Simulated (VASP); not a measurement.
# CsEuCl3 (Pm-3m) in VASP: a series of runs

Runs on CsEuCl3. Level: RPBE. Tasks: single point.

All numbers are computed with VASP 6.6.1; they aren't measurements. Logs are shortened: lines on timing, memory, paths and dates and some standing lists are left out, and cuts for length are marked.

## 1. The structure

Symmetry: Pm-3m, No. 221, cubic system. The conventional cell has a = 5.633 Å, b = 5.633 Å, c = 5.633 Å, α = 90.00°, β = 90.00°, γ = 90.00°. Eu (site symmetry m-3m) has 6 Cl at 2.82 Å as nearest neighbours. Around Cs (site symmetry m-3m) lie 12 Cl at 3.98 Å. Cl (site symmetry 4/mmm) has 2 Eu at 2.82 Å as nearest neighbours.

Measurements of this composition are mostly on another form, of space group No. 127.

## 2. Single point, RPBE, collinear spin, ferromagnetic start

Input file INCAR:

```
ALGO     = Normal         # electronic algorithm
EDIFF    = 1E-6           # SCF threshold, eV
ENCUT    = 500            # plane-wave cutoff, eV
GGA      = RP             # functional
ISIF     = 2              # what is computed and relaxed
ISMEAR   = 0              # smearing method
ISPIN    = 2              # spin polarisation
LASPH    = T              # aspherical terms in the spheres
LCHARG   = T              # write CHGCAR
LELF     = T              # ELF
LMAXMIX  = 6              # l up to which the mixer works
LORBIT   = 11             # projections on sites
LREAL    = F              # projectors in reciprocal space
LVHAR    = T            
LWAVE    = F              # write WAVECAR
MAGMOM   = 7 0 0 0 0      # initial moments
NELM     = 120            # most SCF steps
PREC     = Accurate       # precision mode
SIGMA    = 0.02           # smearing width, eV
```

Input file KPOINTS:

```
k-points
0
Gamma
  5 5 5
```

Input file POSCAR:

```
CsEuCl3
5.6331
    1.000007103850      0.000000000000      0.000000000000
    0.000000000000      1.000007103850      0.000000000000
    0.000000000000      0.000000000000      1.000007103850
Eu Cs Cl
1 1 3
Direct
    0.5000000000      0.5000000000      0.5000000000
    0.0000000000      0.0000000000      0.0000000000
    0.0000000000      0.5000000000      0.5000000000
    0.5000000000      0.0000000000      0.5000000000
    0.5000000000      0.5000000000      0.0000000000
```

Potentials or basis: VASP PAW PBE potentials, release 64 (Eu, Cs_sv, Cl).

Launch:

```bash
cat potpaw_PBE.64/Eu/POTCAR potpaw_PBE.64/Cs_sv/POTCAR potpaw_PBE.64/Cl/POTCAR > POTCAR
mpirun -np 1 vasp_std > vasp.out
```

OUTCAR:

```text
EDIFF = 1E-6
   ENCUT = 500
   GGA = RP
   ISIF = 2
   ISMEAR = 0
   ISPIN = 2
   LASPH = T
   LORBIT = 11
   LREAL = F
   NELM = 120
   PREC = Accurate

 ion  position               nearest neighbor table
   1  0.500  0.500  0.500-   3 2.82   4 2.82   5 2.82   5 2.82   4 2.82   3 2.82
   2  0.000  0.000  0.000-
   3  0.000  0.500  0.500-   1 2.82   1 2.82
   4  0.500  0.000  0.500-   1 2.82   1 2.82
   5  0.500  0.500  0.000-   1 2.82   1 2.82

  LATTYP: Found a simple cubic cell.
 ALAT       =     5.6331400167

  Lattice vectors:

 A1 = (   5.6331400167,   0.0000000000,   0.0000000000)
 A2 = (   0.0000000000,   5.6331400167,   0.0000000000)
 A3 = (   0.0000000000,   0.0000000000,   5.6331400167)

Analysis of symmetry for initial positions (statically):
=====================================================================
 Subroutine PRICEL returns:
 Original cell was already a primitive cell.

 Routine SETGRP: Setting up the symmetry group for a
 simple cubic supercell.

 Subroutine GETGRP returns: Found 48 space group operations
 (whereof 48 operations were pure point group operations)
 out of a pool of 48 trial point group operations.

The static configuration has the point symmetry O_h .

Analysis of symmetry for dynamics (positions and initial velocities):
=====================================================================
 Subroutine PRICEL returns:
 Original cell was already a primitive cell.

 Routine SETGRP: Setting up the symmetry group for a
 simple cubic supercell.

 Subroutine GETGRP returns: Found 48 space group operations
 (whereof 48 operations were pure point group operations)
 out of a pool of 48 trial point group operations.

The dynamic configuration has the point symmetry O_h .

Analysis of structural, dynamic, and magnetic symmetry:
=====================================================================
 Subroutine PRICEL returns:
 Original cell was already a primitive cell.

 Routine SETGRP: Setting up the symmetry group for a
 simple cubic supercell.

 Subroutine GETGRP returns: Found 48 space group operations
 (whereof 48 operations were pure point group operations)
 out of a pool of 48 trial point group operations.

The overall configuration has the point symmetry O_h .

 Subroutine INISYM returns: Found 48 space group operations
 (whereof 48 operations are pure point group operations),
 and found     1 'primitive' translations

----------------------------------------------------------------------------------------

                                     Primitive cell

  volume of cell :     178.7523

  direct lattice vectors                    reciprocal lattice vectors
     5.633140017  0.000000000  0.000000000     0.177520885  0.000000000  0.000000000
     0.000000000  5.633140017  0.000000000     0.000000000  0.177520885  0.000000000
     0.000000000  0.000000000  5.633140017     0.000000000  0.000000000  0.177520885

  length of vectors
     5.633140017  5.633140017  5.633140017     0.177520885  0.177520885  0.177520885

  position of ions in fractional coordinates (direct lattice)
     0.500000000  0.500000000  0.500000000
     0.000000000  0.000000000  0.000000000
     0.000000000  0.500000000  0.500000000
     0.500000000  0.000000000  0.500000000
     0.500000000  0.500000000  0.000000000

  ion indices of the primitive-cell ions
   primitive index   ion index
                 1           1
                 2           2
                 3           3
                 4           4
                 5           5

----------------------------------------------------------------------------------------

 KPOINTS: k-points

Automatic generation of k-mesh.
 Grid dimensions read from file:
 generate k-points for:    5    5    5

 Generating k-lattice:

  Cartesian coordinates                     Fractional coordinates (reciprocal lattice)
     0.035504177  0.000000000  0.000000000     0.200000000  0.000000000  0.000000000
     0.000000000  0.035504177  0.000000000     0.000000000  0.200000000  0.000000000
     0.000000000  0.000000000  0.035504177     0.000000000  0.000000000  0.200000000

  Length of vectors
     0.035504177  0.035504177  0.035504177

  Shift w.r.t. Gamma in fractional coordinates (k-lattice)
     0.000000000  0.000000000  0.000000000

 Subroutine IBZKPT returns following result:
 ===========================================

 Found     10 irreducible k-points:

 Following reciprocal coordinates:
            Coordinates               Weight
  0.000000  0.000000  0.000000      1.000000
  0.200000  0.000000  0.000000      6.000000
  0.400000  0.000000  0.000000      6.000000
  0.200000  0.200000  0.000000     12.000000
  0.400000  0.200000  0.000000     24.000000
  0.400000  0.400000  0.000000     12.000000
  0.200000  0.200000  0.200000      8.000000
  0.400000  0.200000  0.200000     24.000000
  0.400000  0.400000  0.200000     24.000000
  0.400000  0.400000  0.400000      8.000000
   k-points           NKPTS =     10   k-points in BZ     NKDIM =     10   number of bands    NBANDS=     32
   number of dos      NEDOS =    301   number of ions     NIONS =      5
   total plane-waves  NPLWV =  74088
   dimension x,y,z NGX =    42 NGY =   42 NGZ =   42
   dimension x,y,z NGXF=    84 NGYF=   84 NGZF=   84
   ions per type =               1   1   3
   NGX,Y,Z   is equivalent  to a cutoff of  12.40, 12.40, 12.40 a.u.
   NGXF,Y,Z  is equivalent  to a cutoff of  24.79, 24.79, 24.79 a.u.
 SYSTEM =  unknown system
   PREC   = accura    normal or accurate (medium, high low for compatibility)
   ISTART =      0    job   : 0-new  1-cont  2-samecut
   ICHARG =      2    charge: 1-file 2-atom 10-const
   ISPIN  =      2    spin polarized calculation?
   LNONCOLLINEAR =      F non collinear calculations
   LSORBIT =      F    spin-orbit coupling
   LASPH  =      T    aspherical Exc in radial PAW
   ENCUT  =  500.0 eV  36.75 Ry    6.06 a.u.  10.27 10.27 10.27*2*pi/ulx,y,z
   NELM   =    120;   NELMIN=  2; NELMDL= -5     # of ELM steps
   EDIFF  = 0.1E-05   stopping-criterion for ELM
   LREAL  =      F    real-space projection
   EDIFFG = 0.1E-04   stopping-criterion for IOM
   NSW    =      0    number of steps for IOM
   IBRION =     -1    ionic relax: 0-MD 1-quasi-New 2-CG
   NFREE  =      0    steps in history (QN), initial steepest desc. (CG)
   ISIF   =      2    stress and relaxation
   ISYM   =      2    0-nonsym 1-usesym 2-fastsym
   POTIM  = 0.5000    time-step for ionic-motion
   TEBEG  =    0.0;   TEEND  =   0.0 temperature during run
   PSTRESS=    0.0 pullay stress
   NELECT =      47.0000    total number of electrons
   NUPDOWN=      -1.0000    fix difference up-down
   EMIN   =  10.00;   EMAX   =-10.00  energy-range for DOS
   EFERMI =   0.00;   METHOD = LEGACY
   ISMEAR =     0;   SIGMA  =   0.02  broadening in eV -4-tet -1-fermi 0-gaus
   EFERMI_NEDOS =   21; number of points for ismear=-14 and -15
   IALGO  =     38    algorithm
   IMIX   =      4    mixing-type and parameters
     AMIX     =   0.40;   BMIX     =  1.00
     AMIX_MAG =   1.60;   BMIX_MAG =  1.00
  volume/ion in A,a.u.               =      35.75       241.26
  Fermi-wavevector in a.u.,A,eV,Ry     =   1.048794  1.981933 14.965988  1.099969
  Thomas-Fermi vector in A             =   2.183730
   LORBIT       =     11    0 simple, 1 ext, 2 COOP (PROOUT), +10 PAW based schemes
   GGA     = RP    functional components
   LHFCALC =     F    Hartree Fock is set to
   AEXX    =    0.0000 exact exchange contribution
   IVDW    =     0    specifies the selected vdW correction
   LEPSILON=     F    determine dielectric tensor
   LRPA    =     F    only Hartree local field effects (RPA)
 spin polarized calculation
 Gauss-broadening in eV      SIGMA  =   0.02
  energy-cutoff  :      500.00
  volume of cell :      178.75
 maximum number of plane-waves:      4567
 NGX is ok and might be reduce to    42
   NGX = 21   NGY = 21   NGZ = 21

 number of electron      46.9999999 magnetization       6.9999995

 Free energy of the ion-electron system (eV)
  ---------------------------------------------------
  ext. energy  EPLUGINS =         0.00000000
  ---------------------------------------------------
  free energy    TOTEN  =       -28.08751319 eV

  energy without entropy =      -28.08751319  energy(sigma->0) =      -28.08751319

 E-fermi :   3.5683     XC(G=0):  -7.4144

 val. band max:        3.4741300012   @ k =   0.0000   0.0000   0.0000
 cond. band min:       4.2589337076   @ k =   0.0000   0.0000   0.0000
 fundamental gap:      0.7848037065
 Fermi energy:         3.5683127320

 spin component 1

 k-point     1 :       0.0000    0.0000    0.0000
  band No.  band energies     occupation
      1     -38.3334      1.00000
      2     -20.3890      1.00000
      3     -17.3088      1.00000
      4     -17.3088      1.00000
      5     -17.3088      1.00000
      6     -13.6998      1.00000
[... 339 lines left out ...]
     31       6.4412      0.00000
     32       6.7259      0.00000
 Fermi energy:         3.5683127320

 spin component 2

 k-point     1 :       0.0000    0.0000    0.0000
  band No.  band energies     occupation
      1     -35.1386      1.00000
      2     -20.3879      1.00000
      3     -15.0734      1.00000
      4     -15.0734      1.00000
      5     -15.0734      1.00000
      6     -13.6958      1.00000
[... 339 lines left out ...]
     31       8.0608      0.00000
     32       8.1199      0.00000

------------------------ aborting loop because EDIFF is reached ----------------------------------------

  FORCE on cell =-STRESS in cart. coord.  units (eV):
  Direction    XX          YY          ZZ          XY          YZ          ZX
  --------------------------------------------------------------------------------------
  -------------------------------------------------------------------------------------
  Total        2.2358028      2.2358028      2.2358028      0.0000000      0.0000000     -0.0000000
  in kB       20.0397560     20.0397560     20.0397560      0.0000000      0.0000000     -0.0000000
  external PRESSURE =      20.0397560 kB  Pullay stress =       0.0000000 kB

 VOLUME and BASIS-vectors are now :
 -----------------------------------------------------------------------------
  energy-cutoff  :      500.00
  volume of cell :      178.75
      direct lattice vectors                 reciprocal lattice vectors
     5.633140017  0.000000000  0.000000000     0.177520885  0.000000000  0.000000000
     0.000000000  5.633140017  0.000000000     0.000000000  0.177520885  0.000000000
     0.000000000  0.000000000  5.633140017     0.000000000  0.000000000  0.177520885

 POSITION                                       TOTAL-FORCE (eV/Angst)
 -----------------------------------------------------------------------------------
      2.81657      2.81657      2.81657         0.000000      0.000000      0.000000
      0.00000      0.00000      0.00000         0.000000      0.000000      0.000000
      0.00000      2.81657      2.81657         0.000000      0.000000      0.000000
      2.81657      0.00000      2.81657         0.000000      0.000000      0.000000
      2.81657      2.81657      0.00000         0.000000      0.000000      0.000000
 -----------------------------------------------------------------------------------
    total drift:                                0.000000     -0.000000     -0.000000

  FREE ENERGIE OF THE ION-ELECTRON SYSTEM (eV)
  ---------------------------------------------------
  free  energy   TOTEN  =       -28.0875131877 eV

  energy  without entropy=      -28.0875131877  energy(sigma->0) =      -28.08751319

 total charge

# of ion       s       p       d       f       tot
--------------------------------------------------
    1        2.028   5.811   0.231   6.810  14.881
    2        1.833   4.740   0.011   0.000   6.585
    3        1.595   3.599   0.000   0.000   5.194
    4        1.595   3.599   0.000   0.000   5.194
    5        1.595   3.599   0.000   0.000   5.194
--------------------------------------------------
tot          8.647  21.347   0.243   6.810  37.048

 magnetization (x)

# of ion       s       p       d       f       tot
--------------------------------------------------
    1       -0.017  -0.123   0.037   6.772   6.670
    2        0.000   0.000   0.001   0.000   0.001
    3       -0.001  -0.015   0.000   0.000  -0.016
    4       -0.001  -0.015   0.000   0.000  -0.016
    5       -0.001  -0.015   0.000   0.000  -0.016
--------------------------------------------------
tot         -0.021  -0.168   0.038   6.772   6.622
```

It took 2.5 min on 1 thread of Intel Xeon Platinum 8375C at 2.90GHz (Ice Lake), shared host; peak memory 0.38 GiB.

Results:

```
Free energy                                           : -28.0875 eV
Pressure                                              : 2.0 GPa
Band gap on the k mesh                                : 0.78 eV, direct
Net moment                                            : 7.00 μB per cell
Site moments                                          : Eu +6.67; Cs +0.00; Cl -0.02 μB
Valence electrons inside the program's atomic spheres : Eu 14.88; Cs 6.58; Cl 5.19
```

Levels at points of the mesh, in eV from the valence-band top:
Spin up:
```
           k point  band 24  band 25  band 26  band 27  band 28  band 29  band 30  band 31
(0.00, 0.00, 0.00)    -0.09     0.00     0.00     0.00     0.78     0.99     0.99     0.99
```
Spin down:
```csv
k point,band 18,band 19,band 20,band 21,band 22,band 23
"(0.00, 0.00, 0.00)",-4.80,-4.80,-4.80,0.88,1.54,1.54
```

Caveat: the PAW data sets were made with another functional, which shifts forces and pressure a little; spin-orbit coupling is left out, which moves the levels of the heavy elements; an odd mesh through Γ misses points on the zone boundary, where band edges often lie; a cell with one magnetic atom can't hold antiferromagnetic order, which such compounds often take; without U or exact exchange the f levels are misplaced, which can shift volumes.

## 3. Single point, RPBE, collinear spin, ferromagnetic start

Input file run.py:

```python
from ase.calculators.vasp import Vasp
from ase.dft.bandgap import bandgap
from ase.io import read

atoms = read('CsEuCl3.cif')
atoms.set_initial_magnetic_moments([7.0, 0.0, 0.0, 0.0, 0.0])
calc = Vasp(
    directory='calc',
    xc='rpbe',
    pp='PBE',
    setups='minimal',
    prec='Accurate',
    encut=500,
    ediff=1e-06,
    ismear=0,
    sigma=0.02,
    lreal=False,
    lasph=True,
    nelm=150,
    algo='Normal',
    isif=2,
    lwave=False,
    lcharg=True,
    ispin=2,
    lorbit=11,
    lmaxmix=6,
    lelf=True,
    lvhar=True,
    kpts=[5, 5, 5],
    gamma=True,
)
atoms.calc = calc

print('energy (eV):', atoms.get_potential_energy())
print('free energy (eV):', atoms.get_potential_energy(force_consistent=True))
print('forces (eV/A):')
print(atoms.get_forces())
print('stress (eV/A^3, Voigt):', atoms.get_stress())
print('Fermi level (eV):', calc.get_fermi_level())
print('moment (muB):', atoms.get_magnetic_moment())
print('site moments (muB):', atoms.get_magnetic_moments())
gap, top, bottom = bandgap(calc)
print('band gap (eV):', gap, 'from (spin, k, band)', top, 'to', bottom)
```

Input file CsEuCl3.cif:

```cif
data_CsEuCl3
_cell_length_a 5.63314002
_cell_length_b 5.63314002
_cell_length_c 5.63314002
_cell_angle_alpha 90.00000000
_cell_angle_beta 90.00000000
_cell_angle_gamma 90.00000000
_space_group_name_H-M_alt 'P1'
_space_group_name_Hall 'P 1'
_space_group_IT_number 1
loop_
_space_group_symop_operation_xyz
'x,y,z'
loop_
_atom_site_label
_atom_site_type_symbol
_atom_site_symmetry_multiplicity
_atom_site_Wyckoff_symbol
_atom_site_fract_x
_atom_site_fract_y
_atom_site_fract_z
_atom_site_occupancy
Eu1 Eu 1 a 0.5000000000 0.5000000000 0.5000000000 1
Cs1 Cs 1 a 0.0000000000 0.0000000000 0.0000000000 1
Cl1 Cl 1 a 0.0000000000 0.5000000000 0.5000000000 1
Cl2 Cl 1 a 0.5000000000 0.0000000000 0.5000000000 1
Cl3 Cl 1 a 0.5000000000 0.5000000000 0.0000000000 1
```

Potentials or basis: VASP PAW PBE potentials, release 64 (Eu, Cs_sv, Cl).

Launch:

```bash
python run.py
```

Wall time 2.5 min (1 thread of Intel Xeon Platinum 8375C at 2.90GHz (Ice Lake), shared host); peak memory 0.38 GiB.

The run converged. Its results:

- Free energy: -28.0875 eV
- Pressure: 2.0 GPa
- Band gap on the k mesh: 0.78 eV, direct
- Net moment: 7.00 μB per cell
- Site moments: Eu +6.67; Cs +0.00; Cl -0.02 μB
- Valence electrons inside the program's atomic spheres: Eu 14.88; Cs 6.58; Cl 5.19

Levels at points of the mesh, in eV from the valence-band top:
Spin up:
| k point | band 25 | band 26 | band 27 | band 28 | band 29 | band 30 |
| --- | --- | --- | --- | --- | --- | --- |
| (0.00, 0.00, 0.00) | 0.00 | 0.00 | 0.00 | 0.78 | 0.99 | 0.99 |
Spin down:
```csv
k point,band 16,band 17,band 18,band 19,band 20,band 21,band 22,band 23,band 24,band 25
"(0.00, 0.00, 0.00)",-5.03,-5.03,-4.80,-4.80,-4.80,0.88,1.54,1.54,1.54,2.07
```

Caveat: the PAW data sets were made with another functional, which shifts forces and pressure a little; spin-orbit coupling is left out, which moves the levels of the heavy elements; an odd mesh through Γ misses points on the zone boundary, where band edges often lie; a cell with one magnetic atom can't hold antiferromagnetic order, which such compounds often take; without U or exact exchange the f levels are misplaced, which can shift volumes.

## 4. The reference run

An earlier run on the cell as given: functional PBE; potentials or basis VASP PAW PBE potentials, release 64 (Eu, Cs_sv, Cl); cutoff 520 eV; k mesh 5 × 5 × 5; occupations fermi-dirac, width 0.05 eV; collinear spin, ferromagnetic start; starting moments [7.0, 0.0, 0.0, 0.0, 0.0] μB.

* Pressure: 0.4 GPa
* Band gap on the k mesh: 0.51 eV, direct
* Net moment: 7.00 μB per cell
* Site moments: Eu +6.67; Cs +0.00; Cl -0.02 μB
* Valence electrons inside the program's atomic spheres: Eu 14.85; Cs 6.55; Cl 5.16
